Beginner's notebook: bulk modulus of SiC in VASP at least cost

The task

What I hope to have at the end is a bulk modulus for SiC that lies within 3 GPa of the fully converged value, from the cheapest run that can give it. This is my first convergence study, so the notebook will show how I learn. The crystal is the cubic form, with two atoms in the cell, treated in VASP with the r2SCAN functional and PAW potentials. Each point computes three energies, at the given volume and at 0.97 and 1.03 times that volume, and the modulus comes from their curvature. Nothing is relaxed. The number is meant for stress engineering, where stiffness turns a strain into a stress. SiC is a semiconductor for power devices, though these are mostly made from a hexagonal form, and the cubic one is often grown as a film on silicon.

Plan of the calculations

I already have an input file that I used for silicon, and I'll start from it. SiC has the same arrangement of bonds, half of its atoms are silicon, and it has a gap too, so the cutoff of 340 eV from that file should serve here as well. That leaves the k mesh as the real question. I'll refine it at this cutoff until two neighbouring meshes agree on the modulus, and then try another cutoff on the mesh I've chosen, to be safe. The cell is the measured one, so the modulus will belong to that volume, which seems fair for a crystal under stress. A tolerance of 3 GPa is only a percent or so of a stiffness of roughly 200 GPa, so it should be strict enough.

Entry 1: The mesh with my silicon cutoff

I run five k meshes, from 4×4×4 to 11×11×11, all at 340 eV. The cutoff and the Gaussian smearing of 0.05 eV stay as in my silicon file, because they gave me no trouble there. The modulus should settle by about 6×6×6, since there is a gap.

Other settings: ENCUT 340 eV; smearing (ISMEAR) Gaussian (0); SIGMA 0.05 eV; PREC Accurate; EDIFF 1e-07 eV; LREAL .FALSE.; ADDGRID .FALSE.

k mesh    plane waves  irreducible k points  bulk modulus at this volume, from three energies (GPa)  free energy per atom (eV)  iterations  CPU time
4×4×4     303          8                     240.7                                                   −9.6145                    70          18 s
5×5×5     303          10                    175.1                                                   −9.6573                    71          19 s
6×6×6     304          16                    218.7                                                   −9.6696                    70          23 s
8×8×8     304          29                    237.7                                                   −9.6744                    72          33 s
11×11×11  306          56                    221.6                                                   −9.6743                    67          52 s

Held in all points: LASPH .TRUE.; NELM 100; ALGO Normal.

Program: VASP 6.6.1. Hardware: 1 MPI rank on Intel Xeon 6975P-C (Granite Rapids), shared host, where equal work scatters by about 50 % in time. Times and iterations are sums over the 3 runs of a point; sizes are those of its first run, the undistorted cell. Launched as mpirun -np 1 vasp_std > vasp.out.

In the order of the rows, peak memory: 0.11, 0.11, 0.12, 0.12, 0.12 GiB; pressure: −3.8, −4.1, −4.1, −4.1, −4.2 GPa; gap on the mesh: 1.66, 2.18, 1.70, 1.70, 1.81 eV. In all rows, bands: 8.

My modulus won't settle. It drops to 175.1 GPa on the 5×5×5 mesh, climbs back to 237.7 on 8×8×8 and then loses another 16.1 GPa on 11×11×11, about five times what I can allow. I had thought 6×6×6 would do. The energy looks far better behaved: from 8×8×8 to 11×11×11 it moves by only 0.0001 eV an atom. Since the modulus is made from energies, I take this to mean that the 8×8×8 mesh is good enough, and that the jumps come from something else. My silicon file never warned me of this.

Entry 2: A little more cutoff

Keeping the 8×8×8 mesh, where the energy has settled, I raise the cutoff to 400 and then 460 eV. Carbon is the one thing my silicon file knew nothing about, so it may want more plane waves. If these two agree, I'll trust them.

Held in this round: k mesh 8×8×8; smearing (ISMEAR) Gaussian (0); SIGMA 0.05 eV; PREC Accurate; EDIFF 1e-07 eV; LREAL .FALSE.; ADDGRID .FALSE.

ENCUT   plane waves  bulk modulus at this volume, from three energies (GPa)  free energy per atom (eV)  iterations  CPU time
400 eV  388          222.7                                                   −9.6672                    69          35 s
460 eV  479          225.6                                                   −9.6642                    66          34 s

In the order of the rows, pressure: −1.4, −0.5 GPa.

Carbon did want more. Going from 340 to 400 eV takes 15.0 GPa off the modulus, so the cutoff I copied from silicon was wrong for SiC, and my whole first series of meshes was run with it. From 400 to 460 eV the change is only 3.0 GPa. That is just my tolerance, so I call the two equal and keep 400 eV as the smaller basis, with 388 plane waves against 479. The energy still rises by 0.0030 eV an atom between them, but a shift common to all three volumes would drop out of the curvature, so I'm not worried.

Entry 3: Meshes again, at 400 eV

The jumps between meshes may have come from the poor cutoff, so I repeat the series at 400 eV, with 4×4×4, 5×5×5, 6×6×6 and 11×11×11 around the mesh I have. I'm hoping that a small one now agrees with 8×8×8, since fewer k points mean less work.

Other settings: ENCUT 400 eV; smearing (ISMEAR) Gaussian (0); SIGMA 0.05 eV; PREC Accurate; EDIFF 1e-07 eV; LREAL .FALSE.; ADDGRID .FALSE.

k mesh    plane waves  irreducible k points  bulk modulus at this volume, from three energies (GPa)  free energy per atom (eV)  iterations  CPU time
4×4×4     388          8                     214.0                                                   −9.6070                    70          18 s
5×5×5     384          10                    225.2                                                   −9.6513                    69          19 s
6×6×6     388          16                    218.6                                                   −9.6627                    69          24 s
11×11×11  383          56                    222.6                                                   −9.6677                    69          53 s

In the order of the rows, gap on the mesh: 1.68, 2.20, 1.71, 1.82 eV.

At 400 eV the meshes lie much closer together, so much of the earlier jumping did come from my silicon cutoff. The 8×8×8 and 11×11×11 meshes now give almost the same modulus, 222.7 and 222.6 GPa. What puzzles me is the order below them: 5×5×5 is only 2.6 GPa above 11×11×11, while the finer 6×6×6 is 4.0 GPa below it and so outside my tolerance. I can't explain that. Odd meshes did well in my silicon work, so perhaps SiC likes them too, and I'll take 5×5×5, with 10 k points in place of 29.

Entry 4: Checking 5×5×5 with more cutoff

I had meant to try another cutoff on whichever mesh I chose. So I keep 5×5×5 and go up through 460 and 520 to 650 eV. If the modulus stays near the 225.2 GPa that I have at 400 eV, I'll consider the matter settled.

Held in this round: k mesh 5×5×5; smearing (ISMEAR) Gaussian (0); SIGMA 0.05 eV; PREC Accurate; EDIFF 1e-07 eV; LREAL .FALSE.; ADDGRID .FALSE.

ENCUT   plane waves  bulk modulus at this volume, from three energies (GPa)  free energy per atom (eV)  iterations  CPU time
460 eV  483          227.5                                                   −9.6483                    66          20 s
520 eV  565          226.6                                                   −9.6471                    66          20 s
650 eV  794          226.7                                                   −9.6492                    57          32 s

In all rows, gap on the mesh: 2.20 eV.

On the 5×5×5 mesh the modulus hardly cares about the cutoff any more: 460, 520 and 650 eV all lie within 0.9 GPa of each other, and my 400 eV point is only 1.5 GPa below the last. I'm glad to have looked, because at 340 eV this same mesh was more than 50 GPa too low. So 400 eV with 5×5×5 is my favourite. The energy doesn't even move in one direction, rising to 520 eV and then falling by 0.0021 eV an atom, but I've stopped judging the modulus by that.

Entry 5: Fewer iterations, perhaps

The stopping threshold of 1e-07 eV also came from my silicon file. I loosen it step by step to 1e-02 eV, at 460 eV on 6×6×6, which also shows me whether that puzzling mesh improves with more cutoff. With a tolerance of 3 GPa, 1e-04 eV sounds ample.

Other settings: ENCUT 460 eV; k mesh 6×6×6; smearing (ISMEAR) Gaussian (0); SIGMA 0.05 eV; PREC Accurate; LREAL .FALSE.; ADDGRID .FALSE.

EDIFF     bulk modulus at this volume, from three energies (GPa)  free energy per atom (eV)  iterations  CPU time
1e-07 eV  225.3                                                   −9.6598                    66          25 s
1e-06 eV  225.3                                                   −9.6598                    57          22 s
1e-05 eV  225.3                                                   −9.6598                    51          20 s
1e-04 eV  225.5                                                   −9.6598                    44          17 s
1e-03 eV  225.1                                                   −9.6598                    39          15 s
1e-02 eV  226.5                                                   −9.6552                    30          12 s

In the order of the rows, gap on the mesh: 1.72, 1.72, 1.72, 1.72, 1.72, 1.75 eV.

So SiC doesn't prefer odd meshes after all. With 460 eV the 6×6×6 mesh gives 225.3 GPa, 6.7 GPa more than at 400 eV, and now sits beside 8×8×8. It was the cutoff again, which makes me less sure of 400 eV. The threshold hardly matters to the modulus: even 1e-02 eV shifts it by only 1.2 GPa, and the iterations fall from 66 to 30. The energy is then 0.0046 eV an atom too high, but I suppose that the three volumes share this error, so 1e-02 eV is now my favourite.

Entry 6: Savings from an older file

An older silicon file of mine had PREC Normal, LREAL Auto and a threshold of 1e-04 eV, so I try that whole set, then PREC Normal and Low alone at 1e-07 eV. Keeping 460 eV and 6×6×6 lets me compare with 225.3 GPa. Coarser grids should save time.

Other settings: ENCUT 460 eV; k mesh 6×6×6; smearing (ISMEAR) Gaussian (0); SIGMA 0.05 eV; ADDGRID .FALSE.

PREC    EDIFF     LREAL    bulk modulus at this volume, from three energies (GPa)  free energy per atom (eV)  iterations  CPU time
Normal  1e-04 eV  Auto     220.0                                                   −9.6604                    45          10 s
Normal  1e-07 eV  .FALSE.  225.1                                                   −9.6601                    66          15 s
Low     1e-07 eV  .FALSE.  193.8                                                   −9.6594                    67          14 s

Copying a whole set was a mistake. It gives 220.0 GPa, 5.2 GPa below PREC Normal alone, which agrees with Accurate to 0.1 GPa. The threshold of 1e-04 eV did no harm earlier, so I suspect LREAL Auto, though I changed it together with the rest. PREC Low is far worse: it takes 31.5 GPa off the modulus while the energy moves by only 0.0004 eV an atom, so a good-looking energy has fooled me again. Normal needs as many iterations as Accurate, 66, whereas Accurate with 1e-02 eV needs 30, so that one stays my favourite.

Entry 7: A proper value to compare with

All along I've compared cheap points with other cheap points. Now I run the 11×11×11 mesh at 520, 650 and 900 eV, with PREC Accurate and the tight threshold, to see where the modulus really settles. My favourite's 226.5 GPa should be within 3 GPa of that.

Fixed here: k mesh 11×11×11; smearing (ISMEAR) Gaussian (0); SIGMA 0.05 eV; PREC Accurate; EDIFF 1e-07 eV; LREAL .FALSE.; ADDGRID .FALSE.

ENCUT   plane waves  bulk modulus at this volume, from three energies (GPa)  free energy per atom (eV)  iterations  CPU time
520 eV  568          225.7                                                   −9.6635                    66          53 s
650 eV  791          225.6                                                   −9.6656                    57          2 min
900 eV  1295         225.9                                                   −9.6680                    57          2.7 min

At 11×11×11 the modulus stays within 0.2 GPa from 520 to 900 eV, so I take 225.9 GPa as converged. The cutoff from my silicon file falls 4.3 GPa short even on this mesh. At 400 eV it's still 3.2 GPa short, so the two fine meshes that agreed there were wrong together, and 5×5×5 came out right at that cutoff only by accident.

I adopt 460 eV, 6×6×6, PREC Accurate and a threshold of 1e-02 eV. It gives 226.5 GPa, inside my tolerance, in 30 iterations where the tight threshold takes 66. What bothers me is its energy, 0.0046 eV an atom too high. The modulus survives only if that error is nearly the same at the three volumes or changes evenly from one to the next. I assumed that they share it and never checked. I'd trust it for this cell, but I wouldn't copy it to another material.

The check

Withheld until this point were a reference run, and the rest of a grid of 53 points, of which 26 were used above.

               ENCUT   k mesh    EDIFF     plane waves  irreducible k points  bulk modulus at this volume, from three energies (GPa)  free energy per atom (eV)  iterations  CPU time
reference run  900 eV  13×13×13  1e-08 eV  1295         84                    225.8                                                   −9.6680                    60          4.1 min
adopted        460 eV  6×6×6     1e-02 eV  475          16                    226.5, +0.6                                             −9.6552, +0.0128           30          12 s

Alike in these rows: smearing (ISMEAR) Gaussian (0); SIGMA 0.05 eV; PREC Accurate; LREAL .FALSE.; ADDGRID .FALSE.

After each value stands its deviation from the reference run. The difference of the adopted point is less than the tolerance allows. 36 of the 53 points lie within the tolerance. The reference run took 20 times the adopted point's time. The grid point whose settings come closest to the reference's (it has ENCUT 650 eV, EDIFF 1e-07 eV) differs from it by +0.2 GPa. How fast the result still moves near the reference (in brackets, settings that differ from the reference): k mesh from 11×11×11 to 13×13×13 (at ENCUT 650 eV, EDIFF 1e-07 eV): +0.4 GPa; ENCUT from 650 eV to 900 eV (at k mesh 11×11×11, EDIFF 1e-07 eV): +0.2 GPa. A further 1 point that were run is left out of the grid: settings that had no effect, changed the model, met a known fault of the program or were cut off by the clock. All points used took 15 min of CPU time.

Where I got to

My point is 0.6 GPa above the reference, well inside the 3 GPa, and took a twentieth of its time. I can't be very proud of it. With the threshold at 1e-02 eV the energies weren't finished, and the modulus came out right only because little of the error happened to reach the curvature; I never checked how it is spread over the three volumes. An error that changes evenly with volume spares the curvature but tilts the slope. The pressure from the slope of those energies didn't fare so well: it's 0.1802 GPa where the reference has −0.305, so even the sign is wrong, which is bad for stress work, though cutoff and mesh may share the blame. Next time I'd pay for 1e-04 eV, with 44 iterations instead of 30. And the cutoff from my silicon file, which I trusted most, missed on every mesh, once by 50.7 GPa.

A supervisor's review

The costly mistake came first: a silicon cutoff was used for a crystal containing carbon, whose potential is harder. Carbon's potential file recommends about 400 eV, which would have shown this before any run. Even that is only a start, since energies at changing volume needed 460 eV here, so the cutoff series belonged ahead of the meshes.

The steady energy in entry 1 was no comfort. With volumes only 3% apart, an uneven error of roughly 0.0002 eV an atom already shifts the modulus by 3 GPa. At a low cutoff, plane waves enter and leave the basis as the volume changes, which probably caused the jumps between meshes. Calling 400 and 460 eV equal then spent the whole tolerance on one step, and 5×5×5 looked good at 400 eV by luck.

The threshold of 1e-02 eV shouldn't have been adopted: its energy was visibly unfinished, and nothing guarantees that such an error stays out of the curvature; the wrong slope hints that the three volumes did not simply share it, though cutoff and mesh may add to that. Your retreat to 1e-04 eV is right.

Entry 5 moved cutoff and mesh together from your favourite, and entry 6 changed three settings at once, so LREAL Auto is suspected but not convicted. I'm now looking at it alone, with PREC Accurate, at 460 eV on 6×6×6 and at 520 eV on 11×11×11. I expect the modulus to fall again, though perhaps by less than with PREC Normal, where the projectors may be coarser.

Fixed here: smearing (ISMEAR) Gaussian (0); SIGMA 0.05 eV; PREC Accurate; EDIFF 1e-07 eV; LREAL Auto; ADDGRID .FALSE.

ENCUT   k mesh    plane waves  irreducible k points  bulk modulus at this volume, from three energies (GPa)  free energy per atom (eV)  CPU time
460 eV  6×6×6     475          16                    225.6                                                   −9.6603                    35 s
520 eV  11×11×11  568          56                    223.0                                                   −9.6637                    62 s

In all rows, iterations: 66.

My expectation held only in part. With PREC Accurate, LREAL Auto lowers the modulus by 2.7 GPa at 520 eV on 11×11×11, but raises it by 0.4 at 460 eV on 6×6×6. Such an uneven error can't be relied on, and it buys no time in so small a cell. Nor does it reproduce the loss of entry 6. PREC Normal and a threshold of 1e-04 eV each did no harm alone, so LREAL Auto together with PREC Normal is the likeliest cause, but that pair was never run by itself.

Use 460 eV, 6×6×6, PREC Accurate, LREAL .FALSE. and 1e-04 eV: 0.3 GPa below the reference in 44 iterations. PREC Normal with LREAL .FALSE. was a fair saving too: it agreed with Accurate to 0.1 GPa, and its coarser grids make each iteration cheaper, so entry 6 couldn't rank the two by iterations. It wasn't tried with a looser threshold. Even 4×4×4 is only 0.4 GPa low at 460 eV with the tight threshold, and it holds at 520 and 650 eV too, so for the modulus alone the mesh was never the real question. The pressure from the slope may need a finer mesh, so keep 6×6×6 for stress work. For stress in a film you'll also need the separate elastic constants.

The lesson is to settle the cutoff first, judge it by the modulus itself, and change one setting at a time.
